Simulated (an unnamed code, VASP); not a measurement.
# Cross-check of GaP between VASP and the unnamed code

Aim: how closely do two programs agree when they are given the same cell, functional and k mesh? The cell comes out of the VASP series on this material, whose earlier steps may have relaxed, scaled or displaced it; both programs get it as it stands.

Program: the unnamed code. Level of theory: plane waves, with VASP 6.6.1 beside it; relaxation of cell and atoms at PBEsol with D3(BJ) and zone-centre phonons at PBEsol with D3(BJ). Results are calculated unless marked as measured.

## 1. Set-up

Symmetry: F-43m, No. 216, cubic system. Conventional cell: a = 5.388 Å, b = 5.388 Å, c = 5.388 Å, α = 90.00°, β = 90.00°, γ = 90.00°. Ga has 4 P at 2.33 Å nearest. Nearest to P lie 4 Ga at 2.33 Å. Farther neighbours are not listed.

Structure file:

```cif
data_structure
_symmetry_space_group_name_H-M 'P 1'
_symmetry_Int_Tables_number 1
_cell_length_a 3.8100
_cell_length_b 3.8100
_cell_length_c 3.8100
_cell_angle_alpha 60.000
_cell_angle_beta 60.000
_cell_angle_gamma 60.000
_cell_volume 39.11
loop_
_atom_site_label
_atom_site_type_symbol
_atom_site_fract_x
_atom_site_fract_y
_atom_site_fract_z
_atom_site_occupancy
Ga1 Ga 0.00000 0.00000 0.00000 1
P2 P 0.75000 0.75000 0.75000 1
```

## 2. VASP: relaxation of cell and atoms, PBEsol with D3(BJ)

The relaxed volume is the usual yardstick between codes: its relative difference is about their pressure difference at one cell divided by the bulk modulus.

Lines of VASP's logs that name or quote its potential files are left out.

Input file INCAR:

```
SYSTEM = GaP
PREC = Accurate
ENCUT = 450
EDIFF = 1E-07
NELM = 100
ISMEAR = 0
SIGMA = 0.03
LREAL = .FALSE.
ALGO = Normal
GGA = PS
IVDW = 12
NBANDS = 15
LORBIT = 11
LWAVE = .FALSE.
LCHARG = .FALSE.
KPAR = 4
IBRION = 2
NSW = 50
ISIF = 3
EDIFFG = -0.002
```

Input file POSCAR:

```
GaP
1.0
    0.0000000000      2.6940739669      2.6940739669
    2.6940739669      0.0000000000      2.6940739669
    2.6940739669      2.6940739669      0.0000000000
Ga P
1 1
Direct
    0.0000000000      0.0000000000      0.0000000000
    0.7500000000      0.7500000000      0.7500000000
```

Input file KPOINTS:

```
Automatic mesh
0
Gamma
10 10 10
0 0 0
```

Potentials, in the order of the species: Ga_d and P (PBE family, release 64).

The run is started by

```sh
$ mpirun -np 4 vasp_std
```

Numbers of over 12 decimals in the logs are rounded to 6 here.

What it wrote:

```text
[banner, memory and clock lines left out]
running    4 mpi-ranks, on    1 nodes
 distrk:  each k-point on    1 cores,    4 groups
 distr:  one band on    1 cores,    1 groups

 POSCAR found type information on POSCAR GaP
 POSCAR found :  2 types and       2 ions
|                                                                             |
|               ----> ADVICE to this user running VASP <----                  |
|                                                                             |
|     You enforced a specific xc type in the INCAR file but a different       |
|     [... a line on the potential file left out ...]
|     I HOPE YOU KNOW WHAT YOU ARE DOING!                                     |
|                                                                             |

 LDA part: xc-table for (Slater+PW92), standard interpolation
 POSCAR, INCAR and KPOINTS ok, starting setup
 FFT: planning ... GRIDC
 FFT: planning ... GRID_SOFT
 FFT: planning ... GRID
 WAVECAR not read
 entering main loop
       N       E                     dE             d eps       ncg     rms          rms(c)
DAV:   1     0.768170637959E+02    0.76817E+02   -0.84527E+03  1457   0.159E+03
DAV:   2    -0.427067153794E+01   -0.81088E+02   -0.77232E+02  1578   0.304E+02
DAV:   3    -0.101209159972E+02   -0.58502E+01   -0.58276E+01  1795   0.670E+01
DAV:   4    -0.102112894787E+02   -0.90373E-01   -0.90335E-01  1774   0.898E+00
DAV:   5    -0.102130504654E+02   -0.17610E-02   -0.17609E-02  1788   0.109E+00    0.430E+00
DAV:   6    -0.995986552452E+01    0.25318E+00   -0.37530E-01  2163   0.126E+01    0.274E+00
DAV:   7    -0.991809836306E+01    0.41767E-01   -0.89867E-02  1939   0.249E+00    0.102E+00
DAV:   8    -0.991521703034E+01    0.28813E-02   -0.12808E-02  1788   0.141E+00    0.188E-01
DAV:   9    -0.991535887834E+01   -0.14185E-03   -0.10826E-03  2052   0.466E-01    0.661E-02
DAV:  10    -0.991537504300E+01   -0.16165E-04   -0.61158E-05  2155   0.830E-02    0.269E-02
DAV:  11    -0.991539937624E+01   -0.24333E-04   -0.25301E-05  1606   0.549E-02    0.558E-03
DAV:  12    -0.991539934241E+01    0.33837E-07   -0.10996E-06  1833   0.138E-02    0.400E-03
DAV:  13    -0.991539946078E+01   -0.11837E-06   -0.27754E-07  1774   0.426E-03    0.125E-03
DAV:  14    -0.991539944519E+01    0.15587E-07   -0.49289E-09  1041   0.870E-04
   1 F= -.10497584E+02 E0= -.10497584E+02  d E =-.104976E+02
 curvature:   0.00 expect dE= 0.000E+00 dE for cont linesearch  0.000E+00
 trial: gam= 0.00000 g(F)=  0.478E-46 g(S)=  0.173E-05 ort = 0.000E+00 (trialstep = 0.100E+01)
 search vector abs. value=  0.173E-05
 bond charge predicted
       N       E                     dE             d eps       ncg     rms          rms(c)
DAV:   1    -0.991521469779E+01    0.18476E-03   -0.22966E-04  1802   0.301E-01    0.259E-02
DAV:   2    -0.991519948655E+01    0.15211E-04   -0.24442E-05  1746   0.118E-01    0.117E-02
DAV:   3    -0.991519588870E+01    0.35979E-05   -0.36969E-06  1921   0.396E-02    0.271E-03
DAV:   4    -0.991519565048E+01    0.23822E-06   -0.40426E-07  1592   0.834E-03    0.112E-03
DAV:   5    -0.991519566375E+01   -0.13277E-07   -0.30884E-08   838   0.246E-03
   2 F= -.10497584E+02 E0= -.10497584E+02  d E =-.617231E-06
 trial-energy change:   -0.000001  1 .order    0.000000   -0.000002    0.000002
 step:   0.7160(harm=  0.4942)  dis= 0.00000  next Energy=   -10.497585 (dE=-0.855E-06)
 bond charge predicted
       N       E                     dE             d eps       ncg     rms          rms(c)
DAV:   1    -0.991525547916E+01   -0.59829E-04   -0.18425E-05  1781   0.851E-02    0.740E-03
DAV:   2    -0.991525426827E+01    0.12109E-05   -0.19913E-06  1753   0.338E-02    0.333E-03
DAV:   3    -0.991525392429E+01    0.34398E-06   -0.28899E-07  1263   0.113E-02    0.762E-04
DAV:   4    -0.991525386625E+01    0.58043E-07   -0.37769E-08   845   0.250E-03
   3 F= -.10497584E+02 E0= -.10497584E+02  d E =-.757822E-06
 curvature:  -0.20 expect dE=-0.110E-06 dE for cont linesearch -0.110E-06
 trial: gam=-0.24599 g(F)=  0.184E-46 g(S)=  0.550E-06 ort = 0.976E-06 (trialstep = 0.943E+00)
 search vector abs. value=  0.175E-06
 reached required accuracy - stopping structural energy minimisation
```

Hardware: 4 MPI ranks of Intel Xeon Platinum 8259CL at 2.50GHz (Skylake/Cascade Lake), shared host.

OUTCAR, selected parts (step 2):

```text
ion  position               nearest neighbor table
   1  0.000  0.000  0.000-   2 2.33   2 2.33   2 2.33   2 2.33
   2  0.750  0.750  0.750-   1 2.33   1 2.33   1 2.33   1 2.33

  LATTYP: Found a face centered cubic cell.
 ALAT       =     5.3881479338

 Subroutine GETGRP returns: Found 24 space group operations
 (whereof 24 operations were pure point group operations)

The static configuration has the point symmetry T_d .

 Found     47 irreducible k-points:

   k-points           NKPTS =     47   k-points in BZ     NKDIM =     47   number of bands    NBANDS=     15

   dimension x,y,z NGX =    28 NGY =   28 NGZ =   28
   dimension x,y,z NGXF=    56 NGYF=   56 NGZF=   56

   ENCUT  =  450.0 eV  33.07 Ry    5.75 a.u.   6.59  6.59  6.59*2*pi/ulx,y,z

   NELECT =      18.0000    total number of electrons

 k-points in reciprocal lattice and weights: Automatic mesh
   0.00000000  0.00000000  0.00000000       0.001
   0.10000000  0.00000000  0.00000000       0.008
   0.20000000  0.00000000  0.00000000       0.008
   0.30000000  0.00000000  0.00000000       0.008
   0.40000000  0.00000000  0.00000000       0.008
   0.50000000  0.00000000  0.00000000       0.004
   0.10000000  0.10000000  0.00000000       0.006
   0.20000000  0.10000000  0.00000000       0.024
   0.30000000  0.10000000  0.00000000       0.024
[...]
-0.30000000  0.40000000  0.20000000       0.024
  -0.30000000  0.50000000  0.20000000       0.012

 Edisp (eV)   -0.58239

 average (electrostatic) potential at core
       1 -64.8783       2 -83.0650

 E-fermi :   5.1357

 k-point     1 :       0.0000    0.0000    0.0000
  band No.  band energies     occupation
    ...
      5      -9.5631      2.00000
      6      -7.8634      2.00000
      7       4.9287      2.00000
      8       4.9287      2.00000
      9       4.9287      2.00000
     10       6.9675      0.00000
     11       8.7458      0.00000
     12       8.7458      0.00000
     13       8.7458      0.00000
     14      13.6491      0.00000
    ...

 k-point     2 :       0.1000    0.0000    0.0000
  band No.  band energies     occupation
    ...
      5      -9.5632      2.00000
      6      -7.7260      2.00000
      7       3.7261      2.00000
      8       4.7625      2.00000
      9       4.7625      2.00000
     10       7.4767      0.00000
     11       8.9971      0.00000
     12       8.9971      0.00000
     13       9.1222      0.00000
     14      14.2394      0.00000
    ...

 k-point     3 :       0.2000    0.0000    0.0000
  band No.  band energies     occupation
    ...
      5      -9.5627      2.00000
      6      -7.3280      2.00000
      7       1.8531      2.00000
      8       4.4063      2.00000
      9       4.4063      2.00000
     10       7.3093      0.00000
     11       9.4745      0.00000
     12       9.4745      0.00000
     13      10.5486      0.00000
     14      13.7907      0.00000
    ...

 Edisp (eV)   -0.58233

  Total      -0.00276    -0.00276    -0.00276     0.00000     0.00000    -0.00000
  in kB      -0.11298    -0.11298    -0.11298     0.00000     0.00000    -0.00000
  external pressure =       -0.11 kB  Pullay stress =        0.00 kB

  energy-cutoff  :      450.00
  volume of cell :       39.10
      direct lattice vectors                 reciprocal lattice vectors
     0.000000000  2.693846243  2.693846243    -0.185608218  0.185608218  0.185608218
     2.693846243  0.000000000  2.693846243     0.185608218 -0.185608218  0.185608218
     2.693846243  2.693846243  0.000000000     0.185608218  0.185608218 -0.185608218

 POSITION                                       TOTAL-FORCE (eV/Angst)
 -----------------------------------------------------------------------------------
      0.00000      0.00000      0.00000        -0.000000      0.000000     -0.000000
      4.04077      4.04077      4.04077         0.000000     -0.000000      0.000000
 -----------------------------------------------------------------------------------
    total drift:                               -0.000000     -0.000000     -0.000000

  FREE ENERGIE OF THE ION-ELECTRON SYSTEM (eV)
  ---------------------------------------------------
  free  energy   TOTEN  =       -10.4975844277 eV

  energy  without entropy=      -10.4975844277  energy(sigma->0) =      -10.49758443

 reached required accuracy - stopping structural energy minimisation

 total charge
# of ion       s       p       d       tot
------------------------------------------
    1        0.868   0.892  10.020  11.780
    2        1.016   1.529   0.000   2.545
--------------------------------------------------
tot          1.884   2.422  10.020  14.326

[... 3 further parts left out ...]
```

## 3. The unnamed code: relaxation of cell and atoms, PBEsol with D3(BJ)

The unnamed code runs on its default PAW (the set named soft_2) files.

The same cell, functional, mesh and smearing now go to the unnamed code, which takes its cutoff from its data sets.

Input file input.yaml:

```yaml
crystal:
  lattice:
    - [0.0, 2.6940739669, 2.6940739669]
    - [2.6940739669, 0.0, 2.6940739669]
    - [2.6940739669, 2.6940739669, 0.0]
  atoms:
    - { symbol: Ga, position: [0.0, 0.0, 0.0] }
    - { symbol: P, position: [0.75, 0.75, 0.75] }
hamiltonian:
  xc: pbesol
  pseudopotentials: { kind: paw }
  dispersion: d3bj
kpoints:
  mp_grid: { grid: [10, 10, 10] }
scf:
  occupations: { method: gaussian, width: 0.03 }
relax:
  f_tol: 0.01
  max_steps: 60
  cell: { stress_tol: 0.05 }
output:
  forces: true
  stress: true
```

The run is started by

```sh
$ dft run input.yaml --threads 4 --pin off --max-ram 9216MiB --backend cpu --events-out ev --progress --plain --runs-dir out
```

What it wrote:

```text
Engine: dft, aarch64-unknown-linux-gnu
Pseudopotentials: kind: paw
Pseudopotential: Ga, paw, valence charge 13, recommended cutoff 420 eV (normal), Ga.paw
Pseudopotential: P, paw, valence charge 5, recommended cutoff 420 eV (normal), P.paw
Functional definition: PBEsol
  exchange = pbesol_x
  correlation = pbesol_c
Crystal: 2 atoms, lattice volume = 39.107 Å³
Basis set: ecut = 420 eV, 749 PW (Γ), exchange–correlation on 54×54×54 points (8 copies of the dense FFT grid, shifted against one another)
Bands: 13, of which v1, the nominal top of the filled ones, is band 9 counted from 1 (8 counted from 0)
Symmetry: 24 space group operations
Space group: F-43m (ITA 216), of the structure as read, at distance tolerance 3.4e-5 Å
k-points: 47 of 1000 (time reversal used)
Non-local potential: Ga, projectors of the file, l = 0: 2, l = 1: 2, l = 2: 3, l = 3: 1
Non-local potential: P, projectors of the file, l = 0: 2, l = 1: 2, l = 2: 2
PAW form: soft (Blöchl's): semilocal exchange-correlation on the pseudo side does not see the compensation charge
PAW frozen core: Ga, regenerated for the run's functional, and the local potential with it (the file was generated under x = pbe(κ = 0.804, μ = 0.219515), c = pbe(β = 0.066725))
PAW frozen core: P, regenerated for the run's functional, and the local potential with it (the file was generated under x = pbe(κ = 0.804, μ = 0.219515), c = pbe(β = 0.066725))
PAW one-centre angular grid: Ga, 590 points (default); XC on 64 Gauss nodes
PAW one-centre angular grid: P, 110 points (default); XC on 64 Gauss nodes
Initial density: superposition of atomic densities (neutral atoms: chi_scale 0, normalization atom), corrected by the library's trained network
Initial wavefunctions: pseudopotential atomic-orbital guess
Functional: x = pbesol(κ = 0.804, μ = 0.123457), c = pbesol(β = 0.046)
SCF iter   1: F=—  HF=-4484.636021 eV  |F-HF|=—  |Δ(HF+E_count)|=         —  Δρ=4.56e-3  dr2=1.28e-2  ethr=1.77e-3  ⟨swp⟩=6.3  Hψ=4147  notcnv=0
preconditioner: auto → none  [insulator: Δε(μ)=1.361 eV  Ē_g=15.584 eV  σ=0.030 eV  W_gap=1.00  n_scr=14 (ndim 8)  ℏωp=25.2 eV  f_vac=0.009  D(μ)=0.00/eV (n_scr^D=0)  ε∞_Penn≈3.6]
SCF iter   2: F=—  HF=-4484.631047 eV  |F-HF|=—  |Δ(HF+E_count)|=   4.97e-3  Δρ=1.82e-3  dr2=9.40e-4  ethr=7.09e-5  ⟨swp⟩=3.2  Hψ=1425  notcnv=0
SCF iter   3: F=—  HF=-4484.630868 eV  |F-HF|=—  |Δ(HF+E_count)|=   1.79e-4  Δρ=5.03e-4  dr2=1.06e-4  ethr=5.22e-6  ⟨swp⟩=2.0  Hψ=1204  notcnv=0
SCF iter   4: F=—  HF=-4484.630839 eV  |F-HF|=—  |Δ(HF+E_count)|=   2.95e-5  Δρ=2.60e-4  dr2=1.66e-5  ethr=5.87e-7  ⟨swp⟩=2.0  Hψ=1034  notcnv=0
SCF iter   5: F=—  HF=-4484.630847 eV  |F-HF|=—  |Δ(HF+E_count)|=   8.28e-6  Δρ=3.84e-5  dr2=2.93e-7  ethr=9.25e-8  ⟨swp⟩=2.0  Hψ=754  notcnv=0
SCF iter   6: F=-4484.630847 eV  HF=-4484.630847 eV  |F-HF|=1.37e-8  |Δ(HF+E_count)|=   2.96e-7  Δρ=8.32e-6  dr2=1.38e-8  ethr=5.56e-10  ⟨swp⟩=5.0  Hψ=2178  notcnv=0
SCF 1 converged in 6 iterations: F = -4484.630847 eV  dr2 = 1.38e-8
  greatest PAW one-centre occupation: 0.994 electrons in one spin orbital (limit 2), on the Ga atom at site 0 (counted from 0), in its partial waves of l = 2
relax step   1: F+E_penalty+E_count = -4484.63084734 eV  Δ(F+E_penalty+E_count) = +0.000e0 eV  max|allowed force component| = 2.498e-16 eV/Å  Δτ_max = 0.0000 Å  P = +0.158 GPa  Ω = 39.107 Å³  (6 SCF iters, dr2 threshold 1.00e-7 eV, accepted)
[...]
relax step   2: F+E_penalty+E_count = -4484.63086469 eV  Δ(F+E_penalty+E_count) = -1.735e-5 eV  max|allowed force component| = 4.163e-17 eV/Å  Δτ_max = 0.0000 Å  P = +0.049 GPa  Ω = 39.154 Å³  energy of the carried Pulay correction = -1.275e-5 eV  (3 SCF iters, dr2 threshold 6.23e-8 eV, accepted)
[...]
relax step   3: F+E_penalty+E_count = -4484.63087394 eV  Δ(F+E_penalty+E_count) = -9.255e-6 eV  max|allowed force component| = 6.939e-17 eV/Å  Δτ_max = 0.0000 Å  P = +0.050 GPa  Ω = 39.154 Å³  stress off target by 4.96e-2 GPa  SCF on the basis re-selected at this cell (its energy is not comparable with the rows above)  (4 SCF iters)
basis re-selected at this cell: Δ(F+E_penalty+E_count) = -9.255e-6 eV, ΔP = +0.000 GPa vs the last step (what re-selecting the basis moved, of the pressure what is left beyond the Pulay correction that the steps carried, after the strain that the cell walked since its last selection, with what the two solves' SCF thresholds leave and, on support functions, any second-order correction that the steps lacked; it is no m [...]
SCF converged after 4 iterations
Free energy (F): -4484.630874 eV
Harris-Foulkes:  -4484.630874 eV  (|F-HF|=3.64e-12)
Internal energy: -4484.630874 eV  (E = F + TS)
E sigma→0 (E₀):  -4484.630874 eV
Fermi energy:    8.133823 eV
--- Per-component energies (eV) ---
  E_band       = -54.118766
  E_kinetic    = 187.157116
  E_local      = -2179.291501  (includes V_loc(G=0)·N_el)
  E_nonlocal   = 460.091766
  E_hartree    = 1008.039353
  E_xc         = -130.224275
  E_vxc        = -119.722949  (∫ρ·V_xc dr)
  E_paw        = -2503.422663  (= ΣΔE_a)
  E_vpaw       = -418.431963  (= ΣTr[D̂ρ^β])
  E_aug_tail   = -0.000122  (compensation charges beyond the density's cutoff)
  E_ewald      = -1327.307964
  E_disp       = -0.581657  (pairwise vdW)
  E_core_change = 0.909074  (= ΣΔE_core)
  E_smearing   = -0.000000  (= −TS)
  E_closure    = 0.000000  (closes the sum)
  Σ components = -4484.630874   (vs F -4484.630874, Δ=0.00e0)
--- Forces (eV/Å), atoms counted from 1 ---
  atom   1  Ga    -0.00000000    -0.00000000     0.00000000
  atom   2  P      0.00000000     0.00000000    -0.00000000
  max |Σ_I F_I| component: 6.82e-17 eV/Å
--- Stress (GPa, compression-positive) ---
        0.049562      -0.000000      -0.000000
       -0.000000       0.049562       0.000000
       -0.000000       0.000000       0.049562
  P = ⅓ Tr σ = 0.0496 GPa (0.496 kbar)
--- Relaxed structure (2 steps of the walk, 2 accepted, 1 SCFs on fresh bases) ---
  F+E_penalty+E_count = -4484.63087394 eV   max|allowed force component| = 6.939e-17 eV/Å   (the final SCF, on the basis selected at the relaxed cell)
  cell:  # Å, volume = 39.1540 Å³
    - [0, 2.695144, 2.695144]
    - [2.695144, 0, 2.695144]
    - [2.695144, 2.695144, 0]
  atoms:
    - { symbol: Ga, position: [0, 0, 0] }
    - { symbol: P, position: [0.75, 0.75, 0.75] }
```

Elapsed: 2.5 s, on 4 threads of Arm Neoverse V1, shared host; peak memory 0.34 GiB.

[end of part 1 of 2]

[Lines on the potential files, build, host, timing and source positions are cut from VASP's logs without a mark.]

[Logs are printed without paths, hosts, clocks, repeated set-up lines and the standing remarks that a program may print on its own settings, such as how far it seeks lower states.]

[Hosts, paths, dates, database ids (printed as entryN), source tags and the programs' standing remarks are cut or masked in the printed files.]
